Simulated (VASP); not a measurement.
# BaTiO3 in VASP: single point with PBEsol

Aim: the single point of BaTiO3 with PBEsol.

Everything below comes from runs of VASP 6.6.1. Logs are shortened: lines on timing, memory, paths and dates and some standing lists are left out, and cuts for length are marked.

### Step 1. The cell of the first run

The cell holds a slab with vacuum, 30 atoms: a = 6.934 Å, b = 8.036 Å, c = 18.051 Å, α = 90.00°, β = 90.00°, γ = 125.29°.

### Step 2. Single point, PBEsol

File INCAR:

```
SYSTEM = BaTiO3
PREC     = Accurate       ! precision mode
ENCUT    = 520            ! plane-wave cutoff, eV
EDIFF    = 1E-7           ! SCF threshold, eV
ISMEAR   = -1             ! smearing method
SIGMA    = 0.02           ! smearing width, eV
LREAL    = Auto         
LASPH    = .True.         ! aspherical terms in the spheres
NELM     = 60             ! most SCF steps
ALGO     = Normal         ! electronic algorithm
ISIF     = 2              ! what is computed and relaxed
LWAVE    = .False.        ! write WAVECAR
LCHARG   = .True.         ! write CHGCAR
GGA      = PS             ! functional
LELF     = .True.         ! ELF
LVHAR    = .True.       
NBANDS   = 141            ! bands
```

File KPOINTS:

```
regular mesh
0
Gamma
  2 2 1
  0 0 0
```

File POSCAR:

```
BaTiO3
1.0
    6.9337020000      0.0000000000      0.0000000000
   -4.6428310000      6.5586310000      0.0000000000
    0.0000000000      0.0000000000     18.0507260000
Ba Ti O
6 6 18
Direct
    0.0000000000      0.0000000000      0.0553994000
    1.0000000000      0.5000000000      0.0553994000
    0.5000873243      0.2487022823      0.2296634264
    0.5000873243      0.7487022823      0.2296634264
    0.9869254941      0.4923371228      0.4133856233
    0.9869254941      0.9923371228      0.4133856233
    0.4937500000      0.9906660000      0.0573432000
    0.4937500000      0.4906660000      0.0573432000
    0.9991143788      0.2478092887      0.2275474168
    0.9991143788      0.7478092887      0.2275474168
    0.4876530361      0.4926190335      0.3898701093
    0.4876530361      0.9926190335      0.3898701093
    0.7543328000      0.1331154000      0.1318014000
    0.4973589000      0.7527557000      0.0562208000
    0.2520948000      0.8730732000      0.1324974000
    0.7543328000      0.6331154000      0.1318014000
    0.4973589000      0.2527557000      0.0562208000
    0.2520948000      0.3730732000      0.1324974000
    0.2458313111      0.3723623472      0.2877256308
    1.0015119210      0.0011799200      0.1995748294
    0.7560895861      0.1267305449      0.2884321325
    0.2458313111      0.8723623472      0.2877256308
    1.0015119210      0.5011799200      0.1995748294
    0.7560895861      0.6267305449      0.2884321325
    0.7304063371      0.6141134045      0.4508906274
    0.4919541519      0.2449656272      0.3697252573
    0.2451896030      0.3715224984      0.4502176928
    0.7304063371      0.1141134045      0.4508906274
    0.4919541519      0.7449656272      0.3697252573
    0.2451896030      0.8715224984      0.4502176928
```

Potentials or basis: VASP PAW PBE potentials, release 64 (Ba_sv, Ti_sv, O).

The run is started by

```sh
$ cat potpaw_PBE.64/Ba_sv/POTCAR potpaw_PBE.64/Ti_sv/POTCAR potpaw_PBE.64/O/POTCAR > POTCAR
$ mpirun -np 1 vasp_std > vasp.out
```

OUTCAR:

```text
SYSTEM = BaTiO3
   PREC = Accurate
   ENCUT = 520
   EDIFF = 1E-7
   ISMEAR = -1
   LREAL = Auto
   LASPH = .True.
   NELM = 60
   ISIF = 2
   GGA = PS

 ion  position               nearest neighbor table
   1  0.000  0.000  0.055-  20 2.60  16 2.77  18 2.81  17 2.81  13 2.84  14 2.84  15 2.84   8 3.42
                             7 3.47   7 3.47   8 3.53   9 3.69  10 3.71   2 4.02   2 4.02   4 4.23
   2  0.000  0.500  0.055-  23 2.60  13 2.77  15 2.81  14 2.81  16 2.84  17 2.84  18 2.84   7 3.42
                             8 3.47   8 3.47   7 3.53  10 3.69   9 3.71   1 4.02   1 4.02   3 4.23
   3  0.500  0.249  0.230-  26 2.53  22 2.68  19 2.69  21 2.69  24 2.70  20 2.87  23 2.89  13 3.00
                            18 3.00  15 3.02  16 3.08  17 3.13   9 3.46  10 3.47   9 3.47  10 3.48
   4  0.500  0.749  0.230-  29 2.53  19 2.68  22 2.69  24 2.69  21 2.70  23 2.87  20 2.89  16 3.00
                            15 3.00  18 3.02  13 3.08  14 3.13  10 3.46   9 3.47  10 3.47   9 3.48
   5  0.987  0.492  0.413-  25 2.57  27 2.57  28 2.57  30 2.57  26 2.91  29 2.96  24 3.29  21 3.29
                            11 3.49  11 3.50  12 3.50  12 3.50   6 4.02   6 4.02   3 4.31   4 4.41
   6  0.987  0.992  0.413-  28 2.57  30 2.57  25 2.57  27 2.57  29 2.91  26 2.96  21 3.29  24 3.29
                            12 3.49  12 3.50  11 3.50  11 3.50   5 4.02   5 4.02   4 4.31   3 4.41
   7  0.494  0.991  0.057-  14 1.93  15 1.93  13 2.00  17 2.09   2 3.42   1 3.47   1 3.47   2 3.53
                             4 3.68   3 3.72
   8  0.494  0.491  0.057-  17 1.93  18 1.93  16 2.00  14 2.09   1 3.42   2 3.47   2 3.47   1 3.53
                             3 3.68   4 3.72
   9  0.999  0.248  0.228-  21 1.76  19 1.77  20 2.05  23 2.09  13 2.22  18 2.23   3 3.46   4 3.47
                             3 3.47   4 3.48   1 3.69   2 3.71
  10  0.999  0.748  0.228-  24 1.76  22 1.77  23 2.05  20 2.09  16 2.22  15 2.23   4 3.46   3 3.47
                             4 3.47   3 3.48   2 3.69   1 3.71
  11  0.488  0.493  0.390-  27 1.75  25 1.76  26 2.04  29 2.04  19 2.30  24 2.38   5 3.49   5 3.50
                             6 3.50   6 3.50   4 3.52   3 3.52
  12  0.488  0.993  0.390-  30 1.75  28 1.76  29 2.04  26 2.04  22 2.30  21 2.38   6 3.49   6 3.50
                             5 3.50   5 3.50   3 3.52   4 3.52
  13  0.754  0.133  0.132-   7 2.00   9 2.22   2 2.77   1 2.84   3 3.00   4 3.08
  14  0.497  0.753  0.056-   7 1.93   8 2.09   2 2.81   1 2.84   4 3.13
  15  0.252  0.873  0.132-   7 1.93  10 2.23   2 2.81   1 2.84   4 3.00   3 3.02
  16  0.754  0.633  0.132-   8 2.00  10 2.22   1 2.77   2 2.84   4 3.00   3 3.08
  17  0.497  0.253  0.056-   8 1.93   7 2.09   1 2.81   2 2.84   3 3.13
  18  0.252  0.373  0.132-   8 1.93   9 2.23   1 2.81   2 2.84   3 3.00   4 3.02
  19  0.246  0.372  0.288-   9 1.77  11 2.30   4 2.68   3 2.69
  20  0.002  0.001  0.200-   9 2.05  10 2.09   1 2.60   3 2.87   4 2.89
  21  0.756  0.127  0.288-   9 1.76  12 2.38   3 2.69   4 2.70   6 3.29   5 3.29
  22  0.246  0.872  0.288-  10 1.77  12 2.30   3 2.68   4 2.69
  23  0.002  0.501  0.200-  10 2.05   9 2.09   2 2.60   4 2.87   3 2.89
  24  0.756  0.627  0.288-  10 1.76  11 2.38   4 2.69   3 2.70   5 3.29   6 3.29
  25  0.730  0.614  0.451-  11 1.76   5 2.57   6 2.57
[... 199 lines left out ...]
   IMIX   =      4    mixing-type and parameters
     AMIX     =   0.40;   BMIX     =  1.00
     AMIX_MAG =   1.60;   BMIX_MAG =  1.00
  volume/ion in A,a.u.               =      27.36       184.65
  Fermi-wavevector in a.u.,A,eV,Ry     =   1.086561  2.053303 16.063248  1.180615
  Thomas-Fermi vector in A             =   2.222701
   LORBIT       =      0    0 simple, 1 ext, 2 COOP (PROOUT), +10 PAW based schemes
   GGA     = PS    functional components
   LHFCALC =     F    Hartree Fock is set to
   AEXX    =    0.0000 exact exchange contribution
   IVDW    =     0    specifies the selected vdW correction
   LEPSILON=     F    determine dielectric tensor
   LRPA    =     F    only Hartree local field effects (RPA)
 non-spin polarized calculation
  energy-cutoff  :      520.00
  volume of cell :      820.87
 maximum number of plane-waves:     22128
 NGX is ok and might be reduce to    54
   NGX = 25   NGY = 29   NGZ = 67

 number of electron     240.0000015 magnetization

 Free energy of the ion-electron system (eV)
  ---------------------------------------------------
  ext. energy  EPLUGINS =         0.00000000
  ---------------------------------------------------
  free energy    TOTEN  =      -237.25106233 eV

  energy without entropy =     -237.19857570  energy(sigma->0) =     -237.22481901

 E-fermi :  -0.1190     XC(G=0):  -6.4215

 val. band max:       -0.1239707477   @ k =   0.0000   0.0000   0.0000
 cond. band min:      -0.1174328664   @ k =   0.0000   0.0000   0.0000
 fundamental gap:      0.0065378813
 Fermi energy:        -0.1189569047

 k-point     1 :       0.0000    0.0000    0.0000
  band No.  band energies     occupation
      1     -58.5328      2.00000
      2     -58.5318      2.00000
      3     -56.3034      2.00000
      4     -56.3024      2.00000
      5     -55.1726      2.00000
      6     -55.1716      2.00000
[... 529 lines left out ...]
    131       2.5049      0.00000
    132       2.5049      0.00000
 [bands above 132 left out]

------------------------ aborting loop because EDIFF is reached ----------------------------------------

  FORCE on cell =-STRESS in cart. coord.  units (eV):
  Direction    XX          YY          ZZ          XY          YZ          ZX
  --------------------------------------------------------------------------------------
  -------------------------------------------------------------------------------------
  Total        0.6345270     -6.1261322    -18.3788286      7.2837375     -0.1452241      0.1225973
  in kB        1.2384761    -11.9570461    -35.8719815     14.2164718     -0.2834498      0.2392867
  external PRESSURE =     -15.5301838 kB  Pullay stress =       0.0000000 kB

 VOLUME and BASIS-vectors are now :
 -----------------------------------------------------------------------------
  energy-cutoff  :      520.00
  volume of cell :      820.87
      direct lattice vectors                 reciprocal lattice vectors
     6.933702000  0.000000000  0.000000000     0.144223100  0.102095008  0.000000000
    -4.642831000  6.558631000  0.000000000     0.000000000  0.152470843  0.000000000
     0.000000000  0.000000000 18.050726000     0.000000000  0.000000000  0.055399434

 POSITION                                       TOTAL-FORCE (eV/Angst)
 -----------------------------------------------------------------------------------
      0.00000      0.00000      1.00000        -0.114588     -0.116950      2.301559
     -2.32142      3.27932      1.00000        -0.114588     -0.116950      2.301559
      2.31277      1.63115      4.14559         0.009806      0.004806     -0.272058
     -0.00864      4.91046      4.14559         0.009806      0.004806     -0.272058
      4.55721      3.22906      7.46191         0.016817      0.012525     -0.166322
      2.23579      6.50837      7.46191         0.016817      0.012525     -0.166322
[... 22 lines left out ...]
     -0.04769      4.88595      6.67381        -0.012023     -0.012877      0.169732
     -2.34626      5.71599      8.12676         0.033418      0.025793      0.178522
 -----------------------------------------------------------------------------------
    total drift:                                0.008137      0.012268     -0.007979

  FREE ENERGIE OF THE ION-ELECTRON SYSTEM (eV)
  ---------------------------------------------------
  free  energy   TOTEN  =      -237.2510623295 eV

  energy  without entropy=     -237.1985756955  energy(sigma->0) =     -237.22481901
```

stdout:

```text
POSCAR found type information on POSCAR BaTiO
 POSCAR found :  3 types and      30 ions
 scaLAPACK will be used
 -----------------------------------------------------------------------------
|                                                                             |
|                                                                             |
|     You enforced a specific xc type in the INCAR file but a different       |
|     I HOPE YOU KNOW WHAT YOU ARE DOING!                                     |
|                                                                             |
 -----------------------------------------------------------------------------

 LDA part: xc-table for (Slater+PW92), standard interpolation
 POSCAR, INCAR and KPOINTS ok, starting setup
 FFT: planning ... GRIDC
 FFT: planning ... GRID_SOFT
 FFT: planning ... GRID
 WAVECAR not read
 entering main loop
```

It took 77 min on 1 thread of Intel Xeon 8259CL, shared host; peak memory 1.1 GiB.

Results:

```yaml
Free_energy: -237.2511 eV
Largest_force: 7.294 eV/Å
Band_gap_on_the_k_mesh: 0.01 eV
```

Forces on the atoms (eV/Å):
```
Ba  -0.115 -0.117  2.302
Ba  -0.115 -0.117  2.302
Ba   0.010  0.005 -0.272
Ba   0.010  0.005 -0.272
Ba   0.017  0.013 -0.166
Ba   0.017  0.013 -0.166
Ti   0.068  0.160  7.292
Ti   0.068  0.160  7.292
Ti   0.014  0.015 -0.188
Ti   0.014  0.015 -0.188
Ti   0.014  0.011 -0.180
Ti   0.014  0.011 -0.180
O   -1.305 -1.207 -3.806
O    0.026  0.042 -2.129
O    1.326  1.129 -3.865
O   -1.305 -1.207 -3.806
O    0.026  0.042 -2.129
O    1.326  1.129 -3.865
O   -0.002 -0.002  0.184
O    0.001 -0.006  0.089
O   -0.036 -0.025  0.217
O   -0.002 -0.002  0.184
O    0.001 -0.006  0.089
O   -0.036 -0.025  0.217
O   -0.039 -0.030  0.174
O   -0.012 -0.013  0.170
O    0.033  0.026  0.179
O   -0.039 -0.030  0.174
O   -0.012 -0.013  0.170
O    0.033  0.026  0.179
```

Levels at points of the mesh, in eV from the valence-band top:
| k point | band 117 | band 118 | band 119 | band 120 | band 121 | band 122 | band 123 | band 124 |
| --- | --- | --- | --- | --- | --- | --- | --- | --- |
| (0.00, 0.00, 0.00) | -0.30 | -0.05 | -0.01 | 0.00 | 0.01 | 0.20 | 0.20 | 0.42 |
| (0.50, 0.00, 0.00) | -0.63 | -0.31 | -0.22 | -0.12 | 0.10 | 0.16 | 0.25 | 0.36 |
| (0.00, 0.50, 0.00) | -0.30 | -0.30 | -0.05 | -0.05 | 0.05 | 0.05 | 0.27 | 0.27 |
| (0.50, 0.50, 0.00) | -0.30 | -0.30 | -0.05 | -0.05 | 0.01 | 0.01 | 0.25 | 0.25 |

Caveat: the k points lie up to 0.48 Å⁻¹ apart; the smearing spreads over this small gap; there is no dipole correction, which matters where the two faces differ; the PAW data sets were made with another functional, which shifts forces and pressure a little; spin-orbit coupling is left out, which moves the levels of the heavy elements.
